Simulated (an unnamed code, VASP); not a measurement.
**Cross-check of TaN between VASP and the unnamed code**

Aim: how closely do two programs agree when they are given the same cell, functional and k mesh? The cell is taken from a series of runs on this material, whose earlier steps may have relaxed, scaled, displaced or heated it; both programs get it as it stands.

Program: the unnamed code. Level of theory: plane waves, with VASP 6.6.1 beside it; PBEsol. Results are calculated unless marked as measured.

## 1. The starting structure

The structure is trigonal, space group R-3m (No. 166). Conventional cell: a = 3.155 Å, b = 3.155 Å, c = 7.368 Å, α = 90.00°, β = 90.00°, γ = 120.00°. Nearest to N lie 6 Ta at 2.20 Å. Nearest to Ta lie 6 N at 2.20 Å. Farther neighbours and most contacts between anions are not listed.

## 2. The unnamed code: zone-centre phonons, PBEsol

The unnamed code runs on its PAW soft_1 files.

Second derivatives magnify differences that forces hide, and they need a tight electronic threshold.

File input.yaml:

```yaml
crystal:
  lattice:
    - [-0.0693709196, 2.1617706794, 2.1617706794]
    - [2.1617706794, -0.0693709196, 2.1617706794]
    - [2.1617706794, 2.1617706794, -0.0693709196]
  atoms:
    - { symbol: "N", position: [0.0, 0.0, 0.0] }
    - { symbol: Ta, position: [0.5, 0.5, 0.5] }
kpoints:
  mp_grid: { grid: [16, 16, 16] }
hamiltonian:
  xc: pbesol
  pseudopotentials: { kind: paw, paw: { folder: soft_1 }, xc_functional: pbe }
scf:
  occupations: { method: methfessel_paxton, width: 0.2 }
output:
  eigenvalues: true
phonons:
  method: dfpt
```

Run with:

```sh
> dft run input.yaml --threads 4 --pin off --max-ram 10240MiB --backend cpu --events-out ev --progress --plain --runs-dir out
```

Numbers of over 12 decimals in the logs are rounded to 6 here.

What it wrote:

```text
Engine: dft, x86_64-unknown-linux-gnu
Pseudopotentials: kind: paw
Pseudopotential: N, paw, valence charge 5, recommended cutoff 420 eV (normal), soft_1/N.paw
Pseudopotential: Ta, paw, valence charge 13, recommended cutoff 420 eV (normal), soft_1/Ta.paw
Functional definition: PBEsol
  exchange = pbesol_x
  correlation = pbesol_c
Crystal: 2 atoms, lattice volume = 21.177 Å³
Basis set: ecut = 420 eV, 411 PW (Γ), exchange–correlation on 48×48×48 points (8 copies of the dense FFT grid, shifted against one another)
Bands: 13, of which v1, the nominal top of the filled ones, is band 9 counted from 1 (8 counted from 0)
Symmetry: 12 space group operations
k-points: 1098 of 4096 (irreducible under 2 space group operations, time reversal used)
Non-local potential: N, projectors of the file, l = 0: 2, l = 1: 2, l = 2: 1
Non-local potential: Ta, projectors of the file, l = 0: 3, l = 1: 2, l = 2: 2, l = 3: 1
PAW form: soft (Blöchl's): semilocal exchange-correlation on the pseudo side does not see the compensation charge
PAW frozen core: N, regenerated for the run's functional, and the local potential with it (the file was generated under x = pbe(κ = 0.804, μ = 0.219515), c = pbe(β = 0.066725))
PAW frozen core: Ta, regenerated for the run's functional, and the local potential with it (the file was generated under x = pbe(κ = 0.804, μ = 0.219515), c = pbe(β = 0.066725))
PAW one-centre angular grid: N, 110 points (default); XC on 64 Gauss nodes
PAW one-centre angular grid: Ta, 590 points (default); XC on 64 Gauss nodes
Initial density: superposition of atomic densities (chi_scale 0.1, normalization cell, long waves kept (reshape's long-wave potential 0.00 eV rms))
Initial wavefunctions: pseudopotential atomic-orbital guess
Functional: x = pbesol(κ = 0.804, μ = 0.123457), c = pbesol(β = 0.046)
SCF iter   1: F=—  HF=-10188.049931 eV  |F-HF|=—  |Δ(HF+E_count)|=         —  Δρ=4.72e-2  dr2=4.56e-1  ethr=3.10e-3  ⟨swp⟩=5.0  Hψ=151803  notcnv=0
automatic band count: the SCF goes on with 17 bands, as 13 were too few: the levels above may hold too much charge
preconditioner: auto → none  [metal: Δε(μ)=0.009 eV  Ē_g=15.831 eV  σ=0.200 eV  W_gap=0.04  n_scr=8 (ndim 8)  ℏωp=25.5 eV  f_vac=0.000  D(μ)=0.75/eV (n_scr^D=6)  sad-step TF]
SCF iter   2: F=—  HF=-10188.025099 eV  |F-HF|=—  |Δ(HF+E_count)|=   2.48e-2  S|Δr|=    0.00e0  Δρ=3.36e-2  dr2=2.68e-1  ethr=2.53e-3  ⟨swp⟩=1.0  Hψ=27450  notcnv=0
SCF iter   3: F=—  HF=-10187.965466 eV  |F-HF|=—  |Δ(HF+E_count)|=   5.96e-2  S|Δr|=    0.00e0  Δρ=3.00e-3  dr2=4.21e-4  ethr=1.49e-3  ⟨swp⟩=2.5  Hψ=24617  notcnv=0
SCF iter   4: F=—  HF=-10187.965754 eV  |F-HF|=—  |Δ(HF+E_count)|=   2.88e-4  S|Δr|=    0.00e0  Δρ=5.71e-4  dr2=7.67e-5  ethr=2.34e-6  ⟨swp⟩=2.6  Hψ=32276  notcnv=0  defer=1104
SCF iter   5: F=—  HF=-10187.965742 eV  |F-HF|=—  |Δ(HF+E_count)|=   1.25e-5  S|Δr|=    0.00e0  Δρ=5.47e-5  dr2=5.27e-7  ethr=4.26e-7  ⟨swp⟩=1.9  Hψ=19664  notcnv=0  defer=1104
SCF iter   6: F=—  HF=-10187.965741 eV  |F-HF|=—  |Δ(HF+E_count)|=   4.58e-7  S|Δr|=    0.00e0  Δρ=1.18e-5  dr2=7.23e-9  ethr=2.93e-9  ⟨swp⟩=2.6  Hψ=25435  notcnv=0  defer=1264
SCF iter   7: F=—  HF=-10187.965741 eV  |F-HF|=—  |Δ(HF+E_count)|=   2.81e-9  S|Δr|=    0.00e0  Δρ=8.75e-7  dr2=4.95e-11  ethr=4.02e-11  ⟨swp⟩=2.2  Hψ=24139  notcnv=0  defer=1264
SCF iter   8: F=-10187.965741 eV  HF=-10187.965741 eV  |F-HF|=3.64e-12  |Δ(HF+E_count)|=  2.00e-11  S|Δr|=    0.00e0  Δρ=4.40e-8  dr2=3.83e-13  ethr=1.00e-12  ⟨swp⟩=9.1  Hψ=81993  notcnv=0
SCF 1 converged in 8 iterations: F = -10187.965741 eV  dr2 = 3.83e-13
  greatest PAW one-centre occupation: 0.999 electrons in one spin orbital (limit 2), on the Ta atom at site 1 (counted from 0), in its partial waves of l = 0
DFPT response loops at Γ: preconditioner auto → Kerker (q_TF=auto, 2.655 Å⁻¹) (partly filled bands, converged f_vac=0.000); β = 1.00, the filter's whole step (`scf.mixing.beta` (0.50) is not read by the response loops under this deck's `scf.mixing.preconditioner`; to damp them name `kerker` or `kerker_dos`, under which they read `scf.mixing.beta`, and type it under 1.00, their step now; both keys bind the ground state too); Broyden in place of MSR1
SCF converged after 8 iterations
Stability not checked: this state was not tested for a lower state beside it, because cold or Methfessel-Paxton smearing, or corrected tetrahedra, fill the levels in a way that the test cannot read (fill_not_monotonic; see scf.lower_state_search)
Free energy (F): -10187.965741 eV
Harris-Foulkes:  -10187.965741 eV  (|F-HF|=3.64e-12)
Internal energy: -10187.965157 eV  (E = F + TS)
E sigma→0 (E₀):  -10187.965595 eV
Entropy (-TS):   -0.000585 eV (-0.292 meV/atom)
Fermi energy:    21.484153 eV
--- Per-component energies (eV) ---
  E_band       = -47.081539
  E_kinetic    = 524.734998
  E_local      = -567.662378  (includes V_loc(G=0)·N_el)
  E_nonlocal   = 26.425037
  E_hartree    = 202.479864
  E_xc         = -379.077679
  E_vxc        = -310.325136  (∫ρ·V_xc dr)
  E_paw        = -8304.628597  (= ΣΔE_a)
  E_vpaw       = -125.214678  (= ΣTr[D̂ρ^β])
  E_aug_tail   = 0.000898  (compensation charges beyond the density's cutoff)
  E_ewald      = -1690.479111
  E_core_change = 0.241812  (= ΣΔE_core)
  E_smearing   = -0.000585  (= −TS)
  E_closure    = 0.000000  (closes the sum)
  Σ components = -10187.965741   (vs F -10187.965741, Δ=0.00e0)
--- Band table (eV; the first three rows and the last of 1098) ---
  k-point 0: bands = [... 5 lower, 17.6164, 17.6164, 17.8785, 19.1073, 19.1073, 19.8544, 21.5902, 21.5902, ... 4 higher]
  k-point 1: bands = [... 5 lower, 17.0938, 17.2539, 17.5359, 19.2920, 19.3842, 20.0112, 21.9712, 21.9755, ... 4 higher]
  k-point 2: bands = [... 5 lower, 16.0497, 16.5283, 16.8572, 19.6751, 19.8059, 20.3506, 22.9068, 22.9130, ... 4 higher]
  k-point 1097: bands = [... 5 lower, 11.1368, 13.6180, 13.6180, 23.7331, 23.7353, 23.7353, 25.1298, 29.3676, ... 4 higher]
--- Phonons (Γ-DFPT): 2 representative perturbations + reference, on 1098 of 4096 k-points (Σ response iterations 6) ---
  k mesh reduced under 2 symmetry operations, with k and −k counted as one. Each operation leaves every solved perturbation unchanged. A smaller set is not used because it would not reduce the number of displacements times k-points to solve
  ASR residual: 2.163e-5 → 0.000e0 eV/Å²; symmetrization residual: 1.147e-6 eV/Å²
  ASR residual per site (eV/Å²): 2.12e-5 2.16e-5
  Γ frequencies (cm⁻¹): 0.00 0.00 0.00 386.87 405.63 405.63
  non-analytic LO–TO correction: not included (Born effective charges unavailable; polar crystals: no LO–TO splitting at Γ)
```

It took 17 s on 4 threads of Intel Xeon Platinum 8488C (Sapphire Rapids), shared host; peak memory 1.3 GiB.

In the SCF lines HF is the Harris–Foulkes energy and dr2 the Hartree energy of the density residual, in eV; the loop may stop once dr2 is under the threshold and the program's other checks hold. Hψ counts applications of the Hamiltonian.

## 3. VASP: zone-centre phonons, PBEsol

The same cell, functional, mesh and smearing now go to VASP, with its own data sets.

Lines of VASP's logs that name or quote its potential files are left out.

File INCAR:

```
SYSTEM = TaN
PREC = Accurate
ENCUT = 600
EDIFF = 1E-08
NELM = 120
ISMEAR = 1
SIGMA = 0.2
LREAL = .FALSE.
ALGO = Normal
GGA = PS
NBANDS = 14
LASPH = .TRUE.
LORBIT = 11
LWAVE = .FALSE.
LCHARG = .FALSE.
ISIF = 2
IBRION = 8
GGA_COMPAT = .FALSE.
KPAR = 2
```

File POSCAR:

```
TaN
1.0
   -0.0693709196      2.1617706794      2.1617706794
    2.1617706794     -0.0693709196      2.1617706794
    2.1617706794      2.1617706794     -0.0693709196
N Ta
1 1
Direct
    0.0000000000      0.0000000000      0.0000000000
    0.5000000000      0.5000000000      0.5000000000
```

File KPOINTS:

```
Automatic mesh
0
Gamma
16 16 16
0 0 0
```

PAW data sets: N and Ta_pv (PBE family, release 64).

Run with:

```sh
> mpirun -np 2 vasp_std
```

What it wrote:

```text
[banner, memory and clock lines left out]
running    2 mpi-ranks, on    1 nodes
 distrk:  each k-point on    1 cores,    2 groups
 distr:  one band on    1 cores,    1 groups

 POSCAR found type information on POSCAR N Ta
 POSCAR found :  2 types and       2 ions
|                                                                             |
|               ----> ADVICE to this user running VASP <----                  |
|                                                                             |
|     You enforced a specific xc type in the INCAR file but a different       |
|     [... a line on the potential file left out ...]
|     I HOPE YOU KNOW WHAT YOU ARE DOING!                                     |
|                                                                             |

 LDA part: xc-table for (Slater+PW92), standard interpolation
 POSCAR, INCAR and KPOINTS ok, starting setup
 FFT: planning ... GRIDC
 FFT: planning ... GRID_SOFT
 FFT: planning ... GRID
 WAVECAR not read
 entering main loop
       N       E                     dE             d eps       ncg     rms          rms(c)
DAV:   1     0.967377631160E+02    0.96738E+02   -0.97960E+03 11684   0.135E+03
DAV:   2    -0.226158053147E+02   -0.11935E+03   -0.11235E+03 14106   0.343E+02
DAV:   3    -0.259727211728E+02   -0.33569E+01   -0.33078E+01 13846   0.543E+01
DAV:   4    -0.259920108337E+02   -0.19290E-01   -0.19283E-01 13328   0.412E+00
DAV:   5    -0.259921351815E+02   -0.12435E-03   -0.12434E-03 13816   0.309E-01    0.245E+01
DAV:   6    -0.233264851143E+02    0.26657E+01   -0.57903E+00 13914   0.276E+01    0.102E+01
DAV:   7    -0.232390452451E+02    0.87440E-01   -0.38788E-01 14454   0.604E+00    0.702E+00
DAV:   8    -0.232041420296E+02    0.34903E-01   -0.14181E-01 13944   0.349E+00    0.150E+00
DAV:   9    -0.231995489022E+02    0.45931E-02   -0.13480E-02 13098   0.104E+00    0.359E-01
DAV:  10    -0.231994105311E+02    0.13837E-03   -0.49708E-04 16022   0.276E-01    0.123E-01
DAV:  11    -0.231993754859E+02    0.35045E-04   -0.62663E-05 13268   0.830E-02    0.171E-02
DAV:  12    -0.231993755033E+02   -0.17457E-07   -0.33281E-06 15444   0.191E-02    0.161E-03
DAV:  13    -0.231993753960E+02    0.10728E-06   -0.10698E-07 12774   0.296E-03    0.583E-04
DAV:  14    -0.231993753766E+02    0.19447E-07   -0.34903E-09 10152   0.782E-04    0.223E-04
DAV:  15    -0.231993753721E+02    0.44981E-08   -0.60071E-10  6786   0.360E-04
   1 F= -.23199375E+02 E0= -.23199144E+02  d E =-.694032E-03
 Linear response reoptimize wavefunctions to high precision
DAV:   1    -0.231993753719E+02    0.17826E-09   -0.72613E-11  8718   0.953E-05
DAV:   2    -0.231993753719E+02    0.90949E-11   -0.75910E-12  6582   0.335E-05
 Linear response DOF=           2
 Linear response progress:
  Degree of freedom:   1/  2
       N       E                     dE             d eps       ncg     rms          rms(c)
RMM:   1    -0.234953639280E+00   -0.23495E+00    0.15148E-01 68572   0.296E+00
RMM:   2    -0.230797365894E+00    0.41563E-02   -0.40557E-03 52283   0.519E-01    0.145E-01
RMM:   3    -0.231666753069E+00   -0.86939E-03   -0.83197E-04 47797   0.179E-01    0.747E-02
RMM:   4    -0.232960670114E+00   -0.12939E-02   -0.41312E-04 48648   0.124E-01    0.224E-02
RMM:   5    -0.233056307057E+00   -0.95637E-04   -0.20149E-05 55339   0.351E-02    0.254E-03
RMM:   6    -0.233053923364E+00    0.23837E-05   -0.19276E-06 55377   0.746E-03    0.986E-04
RMM:   7    -0.233044773861E+00    0.91495E-05   -0.18034E-07 55765   0.218E-03    0.399E-04
RMM:   8    -0.233045997346E+00   -0.12235E-05   -0.33752E-08 59683   0.750E-04    0.144E-04
RMM:   9    -0.233045222908E+00    0.77444E-06   -0.19923E-09 59920   0.254E-04    0.270E-05
RMM:  10    -0.233044944751E+00    0.27816E-06   -0.19875E-09 62683   0.854E-05    0.156E-05
RMM:  11    -0.233044955223E+00   -0.10472E-07   -0.14604E-09 63002   0.259E-05    0.668E-06
RMM:  12    -0.233044989436E+00   -0.34213E-07   -0.61056E-10 56255   0.115E-05    0.225E-06
RMM:  13    -0.233044991260E+00   -0.18235E-08   -0.22144E-09 51128   0.444E-06    0.471E-07
 first order change of Fermi-energy  -0.15328E-03
 force on displaced ion       1 direction 1 :  -7.656   0.249   0.249
 Linear response progress:
  Degree of freedom:   2/  2
       N       E                     dE             d eps       ncg     rms          rms(c)
RMM:   1    -0.136638538342E+00   -0.13664E+00    0.11513E+01 31939   0.247E+01
RMM:   2    -0.165501329928E+00   -0.28863E-01   -0.26981E-02 48720   0.150E+00    0.111E-01
RMM:   3    -0.164758604221E+00    0.74273E-03   -0.20196E-03 57437   0.287E-01    0.508E-02
RMM:   4    -0.164251575689E+00    0.50703E-03   -0.18315E-04 62250   0.925E-02    0.188E-02
RMM:   5    -0.164045665496E+00    0.20591E-03   -0.17323E-05 62433   0.251E-02    0.476E-03
RMM:   6    -0.164032053028E+00    0.13612E-04   -0.25804E-06 60019   0.859E-03    0.849E-04
RMM:   7    -0.164029017999E+00    0.30350E-05   -0.88073E-07 63356   0.252E-03    0.352E-04
RMM:   8    -0.164030585221E+00   -0.15672E-05   -0.28300E-07 65811   0.879E-04    0.101E-04
RMM:   9    -0.164031449006E+00   -0.86378E-06   -0.35991E-07 66139   0.341E-04    0.456E-05
RMM:  10    -0.164032049740E+00   -0.60073E-06   -0.17508E-07 58071   0.210E-04    0.722E-06
RMM:  11    -0.164032035151E+00    0.14589E-07   -0.13674E-07 68924   0.910E-05    0.664E-06
RMM:  12    -0.164032054020E+00   -0.18869E-07   -0.73214E-08 62070   0.463E-05    0.148E-06
RMM:  13    -0.164032055155E+00   -0.11346E-08   -0.42874E-08 59609   0.256E-05    0.960E-07
 first order change of Fermi-energy   0.46131E-03
 force on displaced ion       2 direction 1 :  -7.648   0.246   0.246
 Linear response finished
```

From OUTCAR (step 3):

```text
ion  position               nearest neighbor table
   1  0.000  0.000  0.000-   2 2.20   2 2.20   2 2.20   2 2.20   2 2.20   2 2.20
   2  0.500  0.500  0.500-   1 2.20   1 2.20   1 2.20   1 2.20   1 2.20   1 2.20

  LATTYP: Found a trigonal (rhomboedric) cell.
 ALAT       =     3.0579923586
 COS(alpha) =     0.4676693461

 Subroutine GETGRP returns: Found 12 space group operations
 (whereof 12 operations were pure point group operations)

The static configuration has the point symmetry D_3d.

 Found    417 irreducible k-points:

   k-points           NKPTS =    417   k-points in BZ     NKDIM =    417   number of bands    NBANDS=     14

   dimension x,y,z NGX =    24 NGY =   24 NGZ =   24
   dimension x,y,z NGXF=    48 NGYF=   48 NGZF=   48

   ENCUT  =  600.0 eV  44.10 Ry    6.64 a.u.   6.11  6.11  6.11*2*pi/ulx,y,z

   NELECT =      16.0000    total number of electrons

 k-points in reciprocal lattice and weights: Automatic mesh
   0.00000000  0.00000000  0.00000000       0.000
   0.06250000  0.00000000  0.00000000       0.001
   0.12500000  0.00000000  0.00000000       0.001
   0.18750000  0.00000000 -0.00000000       0.001
   0.25000000  0.00000000  0.00000000       0.001
   0.31250000  0.00000000  0.00000000       0.001
   0.37500000  0.00000000 -0.00000000       0.001
   0.43750000  0.00000000  0.00000000       0.001
   0.50000000  0.00000000  0.00000000       0.001
[...]
-0.43750000  0.50000000  0.43750000       0.001
   0.50000000  0.50000000  0.50000000       0.000

 average (electrostatic) potential at core
       1 -61.2928       2 -34.5602

  Total       -0.3877710     -0.3877710     -0.3877710      0.2624951      0.2624951      0.2624951
  in kB      -29.3370730    -29.3370730    -29.3370730     19.8592439     19.8592439     19.8592439
  external PRESSURE =     -29.3370730 kB  Pullay stress =       0.0000000 kB

  energy-cutoff  :      600.00
  volume of cell :       21.18
      direct lattice vectors                 reciprocal lattice vectors
    -0.069370920  2.161770679  2.161770679    -0.220446213  0.227754834  0.227754834
     2.161770679 -0.069370920  2.161770679     0.227754834 -0.220446213  0.227754834
     2.161770679  2.161770679 -0.069370920     0.227754834  0.227754834 -0.220446213

 POSITION                                       TOTAL-FORCE (eV/Angst)
 -----------------------------------------------------------------------------------
      0.00000      0.00000      0.00000         0.000000     -0.000000     -0.000000
      2.12709      2.12709      2.12709         0.000000      0.000000      0.000000
 -----------------------------------------------------------------------------------
    total drift:                                0.000000     -0.000000     -0.000000

 Eigenvectors and eigenvalues of the dynamical matrix
 ----------------------------------------------------

   1 f  =   12.191928 THz    76.604140 2PiTHz  406.678927 cm-1    50.421738 meV
             X         Y         Z           dx          dy          dz
      0.000000  0.000000  0.000000    -0.467526   -0.314142    0.781667
      2.127085  2.127085  2.127085     0.129964    0.087326   -0.217289

   2 f  =   12.191928 THz    76.604140 2PiTHz  406.678927 cm-1    50.421738 meV
             X         Y         Z           dx          dy          dz
      0.000000  0.000000  0.000000     0.632666   -0.721222    0.088556
      2.127085  2.127085  2.127085    -0.175869    0.200486   -0.024617

   3 f  =   11.602267 THz    72.899195 2PiTHz  387.009979 cm-1    47.983100 meV
             X         Y         Z           dx          dy          dz
      0.000000  0.000000  0.000000     0.556237    0.556237    0.556237
      2.127085  2.127085  2.127085    -0.154704   -0.154704   -0.154704

   4 f/i=    0.000425 THz     0.002671 2PiTHz    0.014177 cm-1     0.001758 meV
             X         Y         Z           dx          dy          dz
      0.000000  0.000000  0.000000     0.154704    0.154704    0.154704
      2.127085  2.127085  2.127085     0.556237    0.556237    0.556237

   5 f/i=    0.002076 THz     0.013046 2PiTHz    0.069260 cm-1     0.008587 meV
             X         Y         Z           dx          dy          dz
      0.000000  0.000000  0.000000     0.175470   -0.200753    0.025283
      2.127085  2.127085  2.127085     0.631229   -0.722182    0.090952

   6 f/i=    0.002076 THz     0.013046 2PiTHz    0.069260 cm-1     0.008587 meV
             X         Y         Z           dx          dy          dz
      0.000000  0.000000  0.000000     0.130502    0.086711   -0.217213
      2.127085  2.127085  2.127085     0.469463    0.311929   -0.781392

 ELASTIC MODULI CONTR FROM IONIC RELAXATION (kBar)
 Direction    XX          YY          ZZ          XY          YZ          ZX
 --------------------------------------------------------------------------------
 XX           0.0000      0.0000      0.0000      0.0000      0.0000      0.0000
 YY           0.0000      0.0000      0.0000      0.0000      0.0000      0.0000
 ZZ           0.0000      0.0000      0.0000      0.0000      0.0000      0.0000
 XY           0.0000      0.0000      0.0000      0.0000      0.0000      0.0000
 YZ           0.0000      0.0000      0.0000      0.0000      0.0000      0.0000
 ZX           0.0000      0.0000      0.0000      0.0000      0.0000      0.0000
 --------------------------------------------------------------------------------
```

## 4. Differences

Known differences besides the potentials themselves: the data sets hold 18 valence electrons in the unnamed code (on its PAW soft_1 files) and 16 in VASP; the cutoff is 420 eV in the unnamed code and 600 eV in VASP; the unnamed code makes its cores anew for this functional, VASP keeps those of its PBE data sets. Total energies have different zeros and are not compared.

Compared:

```tsv
quantity	unnamed code	VASP	difference
optical mode 1 (cm⁻¹)	386.9	387.0	-0.04 %
optical mode 2 to 3 (cm⁻¹)	405.6	406.7	-0.26 %
```

Modes are paired by rising frequency, not by their patterns, so a pair may set unlike modes beside each other; they are those without the splitting of longitudinal modes.

## 5. Outcome

```json
{
 "r.m.s. difference of the optical zone-centre modes, each program's sorted by frequency (zone-centre phonons, PBEsol)": "0.86 cm⁻¹"
}
```

What this shows: The r.m.s. difference of the optical zone-centre modes, each program's sorted by frequency is 0.86 cm⁻¹ (zone-centre phonons, PBEsol). The data sets hold unlike numbers of valence electrons (18 in the unnamed code and 16 in VASP), so part of the differences may come from the potentials. How closely two codes agree says nothing of how well the functional describes the real material.

[Lines on the potential files, build, host, timing and source positions are cut from VASP's logs without a mark.]

[Logs are printed without paths, hosts, clocks, repeated set-up lines and the standing remarks that a program may print on its own settings, such as how far it seeks lower states.]

[Hosts, paths, dates, database ids (printed as entryN), source tags and the programs' standing remarks are cut or masked in the printed files.]

[VASP runs that did not converge can be left out without a line of their own.]
